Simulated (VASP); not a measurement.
# KMnAs: what a Hubbard U does to the moments, part 2 of 2

Aim: follow the moments of KMnAs as U grows. The starting structure is a computed structure from the Materials Project. The reference starts from ferromagnetic moments.

VASP 6.6.1.

Results so far: PBEsol 3.68 μB on Mn; PBEsol+U (Mn d 1 eV) 4.00 μB on Mn.

### Step 4. Run with PBEsol+U (Mn d 2 eV) (continued)

Level of this step: PBEsol, DFT+U (Mn d 2 eV), spin-polarised from a ferromagnetic start; plane waves and PAW (As, Mn_pv, K_sv) (VASP).

OUTCAR, selected parts (step 4):

```text
  Total        1.6683112      1.6683112      0.9338897      0.0000000      0.0000000      0.0000000
  in kB       17.5365097     17.5365097      9.8166132      0.0000000      0.0000000      0.0000000
  external PRESSURE =      14.9632109 kB  Pullay stress =       0.0000000 kB

 POSITION                                       TOTAL-FORCE (eV/Angst)
 -----------------------------------------------------------------------------------
      0.00000      2.18593      6.61308        -0.000000      0.000000     -0.758765
      2.18593      0.00000      1.36155         0.000000      0.000000      0.758765
      0.00000      0.00000      0.00000        -0.000000      0.000000      0.000000
      2.18593      2.18593      0.00000         0.000000     -0.000000      0.000000
      0.00000      2.18593      2.76833         0.000000     -0.000000     -0.049870
      2.18593      0.00000      5.20630        -0.000000      0.000000      0.049870
 -----------------------------------------------------------------------------------
    total drift:                                0.000000      0.000000     -0.000000

  FREE ENERGIE OF THE ION-ELECTRON SYSTEM (eV)
  ---------------------------------------------------
  free  energy   TOTEN  =       -30.9846513486 eV

  energy  without entropy=      -30.9797271200  energy(sigma->0) =      -30.98300994

 magnetization (x)
# of ion       s       p       d       tot
------------------------------------------
    1        0.007  -0.011   0.011   0.007
    2        0.007  -0.011   0.011   0.007
    3        0.042   0.056   4.156   4.254
    4        0.042   0.056   4.156   4.254
    5        0.004   0.007   0.011   0.021
    6        0.004   0.007   0.011   0.021
--------------------------------------------------
tot          0.107   0.104   8.355   8.565

[... 2 parts as in an earlier step ...]

[... 1 further part left out ...]
[key lines of the parts left out:]
E-fermi :   3.5430
```

PBEsol+U (Mn d 2 eV): the moments inside the Mn spheres have a mean size of 4.25 μB, and the cell carries 9.62 μB, with no gap.

### Step 5. Run with PBEsol+U (Mn d 4 eV)

Against step 2 the input has LDAU = .TRUE., LDAUTYPE = 2, LDAUL = -1 2 -1, LDAUU = 0 4 0, LDAUJ = 0 0 0 and LDAUPRINT = 1.

File INCAR:

```
SYSTEM = KMnAs
PREC = Accurate
ENCUT = 400
EDIFF = 1E-07
NELM = 200
ISMEAR = 1
SIGMA = 0.15
LREAL = .FALSE.
ALGO = Normal
GGA = PS
NBANDS = 42
ISPIN = 2
MAGMOM = 0 0 4.8 4.8 0 0
LDAU = .TRUE.
LDAUTYPE = 2
LDAUL = -1 2 -1
LDAUU = 0 4 0
LDAUJ = 0 0 0
LDAUPRINT = 1
LASPH = .TRUE.
LMAXMIX = 4
LORBIT = 11
LWAVE = .FALSE.
LCHARG = .FALSE.
KPAR = 8
```

File POSCAR:

```
KMnAs
1.0
    4.3718670000      0.0000000000      0.0000000000
    0.0000000000      4.3718670000      0.0000000000
    0.0000000000      0.0000000000      7.9746310000
As Mn K
2 2 2
Direct
    0.0000000000      0.5000000000      0.8292650000
    0.5000000000      0.0000000000      0.1707350000
    0.0000000000      0.0000000000      0.0000000000
    0.5000000000      0.5000000000      0.0000000000
    0.0000000000      0.5000000000      0.3471420000
    0.5000000000      0.0000000000      0.6528580000
```

File KPOINTS:

```
Automatic mesh
0
Gamma
8 8 4
0 0 0
```

The projector-augmented-wave data sets are As, Mn_pv and K_sv (PBE family, release 64).

Run with:

```
$ mpirun -np 8 vasp_std
```

The program printed:

```text
[... set-up lines as in an earlier step ...]
 entering main loop
       N       E                     dE             d eps       ncg     rms          rms(c)
DAV:   1     0.435292246104E+03    0.43529E+03   -0.23899E+04  8416   0.102E+03
DAV:   2    -0.214869055590E-01   -0.43531E+03   -0.41594E+03  7918   0.333E+02
DAV:   3    -0.293368038496E+02   -0.29315E+02   -0.28924E+02 10818   0.864E+01
DAV:   4    -0.302370195704E+02   -0.90022E+00   -0.89266E+00 10726   0.116E+01
[...]
DAV:  16    -0.296477797299E+02   -0.11289E-05   -0.98783E-07  8240   0.506E-03    0.321E-03
DAV:  17    -0.296477798482E+02   -0.11823E-06   -0.51766E-07  7374   0.329E-03    0.121E-03
DAV:  18    -0.296477798784E+02   -0.30237E-07   -0.57809E-08  7128   0.117E-03
   1 F= -.29647780E+02 E0= -.29647814E+02  d E =0.103314E-03  mag=     9.9289
```

Wall time 77 s (8 MPI ranks of Intel Xeon Platinum 8375C at 2.90GHz (Ice Lake), shared host); peak memory 3.5 GiB.

From OUTCAR (step 5):

```text
  Total        3.6907342      3.6907342      2.0810592      0.0000000      0.0000000     -0.0000000
  in kB       38.7952782     38.7952782     21.8751246      0.0000000      0.0000000     -0.0000000
  external PRESSURE =      33.1552270 kB  Pullay stress =       0.0000000 kB

 POSITION                                       TOTAL-FORCE (eV/Angst)
 -----------------------------------------------------------------------------------
      0.00000      2.18593      6.61308        -0.000000      0.000000     -1.186503
      2.18593      0.00000      1.36155        -0.000000     -0.000000      1.186503
      0.00000      0.00000      0.00000        -0.000000      0.000000      0.000000
      2.18593      2.18593      0.00000        -0.000000     -0.000000      0.000000
      0.00000      2.18593      2.76833         0.000000      0.000000     -0.018658
      2.18593      0.00000      5.20630        -0.000000      0.000000      0.018658
 -----------------------------------------------------------------------------------
    total drift:                                0.000000      0.000000      0.000000

  FREE ENERGIE OF THE ION-ELECTRON SYSTEM (eV)
  ---------------------------------------------------
  free  energy   TOTEN  =       -29.6477798784 eV

  energy  without entropy=      -29.6478831919  energy(sigma->0) =      -29.64781432

 magnetization (x)
# of ion       s       p       d       tot
------------------------------------------
    1        0.007  -0.007   0.009   0.009
    2        0.007  -0.007   0.009   0.009
    3        0.042   0.058   4.355   4.455
    4        0.042   0.058   4.355   4.455
    5        0.003   0.005   0.009   0.018
    6        0.003   0.005   0.009   0.018
--------------------------------------------------
tot          0.105   0.111   8.747   8.963

[... 2 parts as in an earlier step ...]

[... 1 further part left out ...]
[key lines of the parts left out:]
E-fermi :   3.8817
```

PBEsol+U (Mn d 4 eV): the moments inside the Mn spheres have a mean size of 4.46 μB, and the cell carries 9.93 μB, with no gap.

### Step 6. The runs compared

| run | mean size of the moment on Mn (μB) | cell (μB) | gap on the mesh (eV) | core minutes |
| --- | --- | --- | --- | --- |
| PBEsol | 3.68 | 8.11 | none | 8.93 |
| PBEsol+U (Mn d 1 eV) | 4.0 | 8.92 | none | 11.2 |
| PBEsol+U (Mn d 2 eV) | 4.25 | 9.62 | none | 12.7 |
| PBEsol+U (Mn d 4 eV) | 4.46 | 9.93 | none | 10.3 |

Core minutes are wall time times ranks of the run shown, on a shared host.

### Step 7. Outcome

```json
{
  "mean size of the moment on Mn, PBEsol": "3.68 μB",
  "mean size of the moment on Mn, PBEsol+U (Mn d 1 eV)": "4.00 μB",
  "mean size of the moment on Mn, PBEsol+U (Mn d 2 eV)": "4.25 μB",
  "mean size of the moment on Mn, PBEsol+U (Mn d 4 eV)": "4.46 μB"
}
```

What this shows: In order of rising U the Mn moment is 3.68, 4.00, 4.25, 4.46 μB, and no run opens a gap in this ferromagnetic order. DFT+U can end in one of several states, and no search among them was made. Orbital moments aren't included. Moments are counted inside the PAW spheres, so the part between the atoms is missing from them. The magnetic order was set by hand and not searched for; longer or canted orders weren't tried. Further runs on this material are not shown.

[Lines on the potential files, build, host, timing and source positions are cut from VASP's logs without a mark.]

[Logs are printed without paths, hosts, clocks, repeated set-up lines and the standing remarks that a program may print on its own settings, such as how far it seeks lower states.]

[Hosts, paths, dates, database ids (printed as entryN), source tags and the programs' standing remarks are cut or masked in the printed files.]
